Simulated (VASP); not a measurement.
# Si (C2/m) in VASP: single point with PBE

Aim: the single point of Si with PBE.

Everything below comes from runs of VASP 6.6.1. Logs are shortened: lines on timing, memory, paths and dates and some standing lists are left out, and cuts for length are marked.

## Step 1: The cell of the first run

It takes space group C2/m (No. 12, monoclinic). Conventional cell: a = 2.581 Å, b = 4.862 Å, c = 2.577 Å, α = 90.00°, β = 115.13°, γ = 90.00°. Si (site symmetry 2/m) has 14 Si at 2.58 to 3.38 Å within 3.4 Å.

## Step 2: Single point, PBE (strained)

INCAR reads:

```
SYSTEM = Si
ALGO = Normal
EDIFF = 1E-6
ENCUT = 520
GGA = PE
ISIF = 2
ISMEAR = 0
LASPH = .TRUE.
LCHARG = .FALSE.
LREAL = .FALSE.
LWAVE = .FALSE.
NBANDS = 8
NELM = 100
PREC = Accurate
SIGMA = 0.1
```

KPOINTS reads:

```
k-points
0
G
  18 18 16
  0 0 0
```

POSCAR reads:

```
Si
1.0
   -1.6800172322      1.7582071659      1.2895265546
    1.7582071659     -1.6800172322      1.2895265546
    1.6149406350      1.6149406350     -1.1931806524
Si
1
Direct
    0.0000000000      0.0000000000      0.0000000000
```

Potentials or basis: VASP PAW PBE potentials, release 64 (Si).

Run with:

```sh
cat potpaw_PBE.64/Si/POTCAR > POTCAR
mpirun -np 1 vasp_std > vasp.out
```

OUTCAR:

```text
SYSTEM = Si
   EDIFF = 1E-6
   ENCUT = 520
   GGA = PE
   ISIF = 2
   ISMEAR = 0
   LASPH = .TRUE.
   LREAL = .FALSE.
   NELM = 100
   PREC = Accurate

 ion  position               nearest neighbor table
   1  0.000  0.000  0.000-

  LATTYP: Found a base centered monoclinic cell.
 ALAT       =     2.5814225287
 B/A-ratio  =     1.8836062366
 C/A-ratio  =     0.9981979095
 COS(beta)  =    -0.4246610338

  Lattice vectors:

 A1 = (  -1.6800172322,   1.7582071659,   1.2895265546)
 A2 = (   1.7582071659,  -1.6800172322,   1.2895265546)
 A3 = (   1.6149406350,   1.6149406350,  -1.1931806524)

Analysis of symmetry for initial positions (statically):
=====================================================================
 Subroutine PRICEL returns:
 Original cell was already a primitive cell.

 Routine SETGRP: Setting up the symmetry group for a
 base centered monoclinic supercell.

 Subroutine GETGRP returns: Found  4 space group operations
 (whereof  4 operations were pure point group operations)
 out of a pool of  4 trial point group operations.

The static configuration has the point symmetry C_2h.

Analysis of symmetry for dynamics (positions and initial velocities):
=====================================================================
 Subroutine PRICEL returns:
 Original cell was already a primitive cell.

 Routine SETGRP: Setting up the symmetry group for a
 base centered monoclinic supercell.

 Subroutine GETGRP returns: Found  4 space group operations
 (whereof  4 operations were pure point group operations)
 out of a pool of  4 trial point group operations.

The dynamic configuration has the point symmetry C_2h.

 Subroutine INISYM returns: Found  4 space group operations
 (whereof  4 operations are pure point group operations),
 and found     1 'primitive' translations

----------------------------------------------------------------------------------------

                                     Primitive cell

  volume of cell :      14.6410

  direct lattice vectors                    reciprocal lattice vectors
    -1.680017232  1.758207166  1.289526555    -0.005323721  0.285524079  0.379244285
     1.758207166 -1.680017232  1.289526555     0.285524079 -0.005323721  0.379244285
     1.614940635  1.614940635 -1.193180652     0.302825730  0.302825730 -0.018361719

  length of vectors
     2.752567724  2.752567724  2.576770572     0.474740528  0.474740528  0.428653704

  position of ions in fractional coordinates (direct lattice)
     0.000000000  0.000000000  0.000000000

  ion indices of the primitive-cell ions
   primitive index   ion index
                 1           1

----------------------------------------------------------------------------------------

 KPOINTS: k-points

Automatic generation of k-mesh.
 Grid dimensions read from file:
 generate k-points for:   18   18   16

 Generating k-lattice:

  Cartesian coordinates                     Fractional coordinates (reciprocal lattice)
    -0.000295762  0.015862449  0.021069127     0.055555556 -0.000000000  0.000000000
     0.015862449 -0.000295762  0.021069127    -0.000000000  0.055555556  0.000000000
     0.018926608  0.018926608 -0.001147607    -0.000000000 -0.000000000  0.062500000

  Length of vectors
     0.026374474  0.026374474  0.026790856

  Shift w.r.t. Gamma in fractional coordinates (k-lattice)
     0.000000000  0.000000000  0.000000000

 Subroutine IBZKPT returns following result:
 ===========================================

 Found   1379 irreducible k-points:

 Following reciprocal coordinates:
            Coordinates               Weight
  0.000000  0.000000  0.000000      1.000000
  0.055556  0.000000  0.000000      4.000000
  0.111111  0.000000  0.000000      4.000000
  0.166667  0.000000  0.000000      4.000000
  0.222222  0.000000  0.000000      4.000000
  0.277778  0.000000  0.000000      4.000000
[... 16 lines left out ...]
 -0.277778  0.055556 -0.000000      4.000000
 -0.222222  0.055556  0.000000      4.000000
 [... further k-points ...]
   k-points           NKPTS =   1379   k-points in BZ     NKDIM =   1379   number of bands    NBANDS=      8
   number of dos      NEDOS =    301   number of ions     NIONS =      1
   total plane-waves  NPLWV =   8000
   dimension x,y,z NGX =    20 NGY =   20 NGZ =   20
   dimension x,y,z NGXF=    40 NGYF=   40 NGZF=   40
   ions per type =               1
   NGX,Y,Z   is equivalent  to a cutoff of  12.08, 12.08, 12.90 a.u.
   NGXF,Y,Z  is equivalent  to a cutoff of  24.16, 24.16, 25.81 a.u.
 SYSTEM =  Si
   PREC   = accura    normal or accurate (medium, high low for compatibility)
   ISTART =      0    job   : 0-new  1-cont  2-samecut
   ICHARG =      2    charge: 1-file 2-atom 10-const
   ISPIN  =      1    spin polarized calculation?
   LNONCOLLINEAR =      F non collinear calculations
   LSORBIT =      F    spin-orbit coupling
   LASPH  =      T    aspherical Exc in radial PAW
   ENCUT  =  520.0 eV  38.22 Ry    6.18 a.u.   5.12  5.12  4.79*2*pi/ulx,y,z
   NELM   =    100;   NELMIN=  2; NELMDL= -5     # of ELM steps
   EDIFF  = 0.1E-05   stopping-criterion for ELM
   LREAL  =      F    real-space projection
   EDIFFG = 0.1E-04   stopping-criterion for IOM
   NSW    =      0    number of steps for IOM
   IBRION =     -1    ionic relax: 0-MD 1-quasi-New 2-CG
   NFREE  =      0    steps in history (QN), initial steepest desc. (CG)
   ISIF   =      2    stress and relaxation
   ISYM   =      2    0-nonsym 1-usesym 2-fastsym
   POTIM  = 0.5000    time-step for ionic-motion
   TEBEG  =    0.0;   TEEND  =   0.0 temperature during run
   PSTRESS=    0.0 pullay stress
   NELECT =       4.0000    total number of electrons
   NUPDOWN=      -1.0000    fix difference up-down
   EMIN   =  10.00;   EMAX   =-10.00  energy-range for DOS
   EFERMI =   0.00;   METHOD = LEGACY
   ISMEAR =     0;   SIGMA  =   0.10  broadening in eV -4-tet -1-fermi 0-gaus
   EFERMI_NEDOS =   21; number of points for ismear=-14 and -15
   IALGO  =     38    algorithm
   IMIX   =      4    mixing-type and parameters
     AMIX     =   0.40;   BMIX     =  1.00
     AMIX_MAG =   1.60;   BMIX_MAG =  1.00
  volume/ion in A,a.u.               =      14.64        98.80
  Fermi-wavevector in a.u.,A,eV,Ry     =   1.062277  2.007412 15.353241  1.128431
  Thomas-Fermi vector in A             =   2.197722
   LORBIT       =      0    0 simple, 1 ext, 2 COOP (PROOUT), +10 PAW based schemes
   GGA     = PE    functional components
   LHFCALC =     F    Hartree Fock is set to
   AEXX    =    0.0000 exact exchange contribution
   IVDW    =     0    specifies the selected vdW correction
   LEPSILON=     F    determine dielectric tensor
   LRPA    =     F    only Hartree local field effects (RPA)
 non-spin polarized calculation
 Gauss-broadening in eV      SIGMA  =   0.10
  energy-cutoff  :      520.00
  volume of cell :       14.64
 maximum number of plane-waves:       405
   NGX = 11   NGY = 11   NGZ =  9

 number of electron       4.0000000 magnetization

 Free energy of the ion-electron system (eV)
  ---------------------------------------------------
  ext. energy  EPLUGINS =         0.00000000
  ---------------------------------------------------
  free energy    TOTEN  =        -4.93363801 eV

  energy without entropy =       -4.93133449  energy(sigma->0) =       -4.93248625

 E-fermi :   9.9317     XC(G=0): -11.1220

 val. band max:        9.9305564457   @ k =  -0.1667   0.2222   0.2500
 cond. band min:       9.9346384480   @ k =  -0.3333   0.1667   0.1875
 fundamental gap:      0.0040820023
 Fermi energy:         9.9316616267

 k-point     1 :       0.0000    0.0000    0.0000
  band No.  band energies     occupation
      1      -4.3892      2.00000
      2      17.9698      0.00000
      3      18.5282      0.00000
      4      19.8610      0.00000
      5      21.7300      0.00000
      6      23.5991      0.00000
      7      25.8558      0.00000
      8      25.9357      0.00000

 k-point     2 :       0.0556    0.0000    0.0000
  band No.  band energies     occupation
      1      -4.2883      2.00000
      2      17.2202      0.00000
      3      18.9371      0.00000
      4      20.0978      0.00000
      5      20.9077      0.00000
      6      23.9965      0.00000
      7      24.9635      0.00000
      8      25.8632      0.00000

 k-point     3 :       0.1111    0.0000    0.0000
  band No.  band energies     occupation
      1      -3.9858      2.00000
      2      16.3357      0.00000
      3      18.6749      0.00000
      4      19.0186      0.00000
      5      20.9386      0.00000
      6      23.4708      0.00000
      7      25.0894      0.00000
      8      25.5057      0.00000

 k-point     4 :       0.1667    0.0000    0.0000
  band No.  band energies     occupation
      1      -3.4827      2.00000
      2      15.5861      0.00000
      3      16.7052      0.00000
      4      18.1986      0.00000
      5      20.8396      0.00000
      6      23.1948      0.00000
      7      24.9970      0.00000
      8      26.4859      0.00000

 k-point     5 :       0.2222    0.0000    0.0000
  band No.  band energies     occupation
      1      -2.7803      2.00000
      2      14.2709      0.00000
      3      15.0107      0.00000
      4      17.7586      0.00000
      5      19.7217      0.00000
      6      22.9751      0.00000
      7      25.7071      0.00000
      8      28.0839      0.00000
[... 177 lines left out ...]
 k-point    22 :      -0.3333    0.0556   -0.0000
  band No.  band energies     occupation
      1      -1.4388      2.00000
      2      11.1048      0.00000
      3      12.7782      0.00000
      4      17.7642      0.00000
      5      19.4496      0.00000
      6      22.0310      0.00000
      7      28.8995      0.00000
      8      29.5831      0.00000

 k-point    23 :      -0.2778    0.0556   -0.0000
  band No.  band energies     occupation
      1      -2.4099      2.00000
      2      13.1161      0.00000
      3      13.4795      0.00000
      4      18.0381      0.00000
      5      20.5422      0.00000
      6      23.0118      0.00000
      7      27.0692      0.00000
      8      28.7636      0.00000

 k-point    24 :      -0.2222    0.0556    0.0000
  band No.  band energies     occupation
      1      -3.1850      2.00000
      2      13.6345      0.00000
      3      15.9339      0.00000
      4      18.4368      0.00000
      5      21.6120      0.00000
      6      24.0615      0.00000
      7      25.5362      0.00000
      8      27.0005      0.00000

 [... further k-points ...]
[... 5 lines left out ...]
  --------------------------------------------------------------------------------------
  -------------------------------------------------------------------------------------
  Total       -0.0682388     -0.0682388      0.1910943      0.1829482     -0.0616682     -0.0616682
  in kB       -7.4674186     -7.4674186     20.9115678     20.0201381     -6.7483888     -6.7483894
  external PRESSURE =       1.9922435 kB  Pullay stress =       0.0000000 kB

 VOLUME and BASIS-vectors are now :
 -----------------------------------------------------------------------------
  energy-cutoff  :      520.00
  volume of cell :       14.64
      direct lattice vectors                 reciprocal lattice vectors
    -1.680017232  1.758207166  1.289526555    -0.005323721  0.285524079  0.379244285
     1.758207166 -1.680017232  1.289526555     0.285524079 -0.005323721  0.379244285
     1.614940635  1.614940635 -1.193180652     0.302825730  0.302825730 -0.018361719

 POSITION                                       TOTAL-FORCE (eV/Angst)
 -----------------------------------------------------------------------------------
      0.00000      0.00000      0.00000        -0.000000     -0.000000     -0.000000
 -----------------------------------------------------------------------------------
    total drift:                                0.000000     -0.000000     -0.000000

  FREE ENERGIE OF THE ION-ELECTRON SYSTEM (eV)
  ---------------------------------------------------
  free  energy   TOTEN  =        -4.9336380080 eV

  energy  without entropy=       -4.9313344898  energy(sigma->0) =       -4.93248625
```

It took 55 s on 1 thread of AMD EPYC 9R45 (Zen 5), shared host; peak memory 0.2 GiB.

Results:

| Item | Value |
| --- | --- |
| Free energy | -4.9336 eV |
| Pressure | 0.2 GPa |
| Band gap on the k mesh | zero (band 2 reaches 18.08 eV, above the bottom of band 3 at 6.32 eV) |

Caveat: the cell differs from its parent crystal (strained).
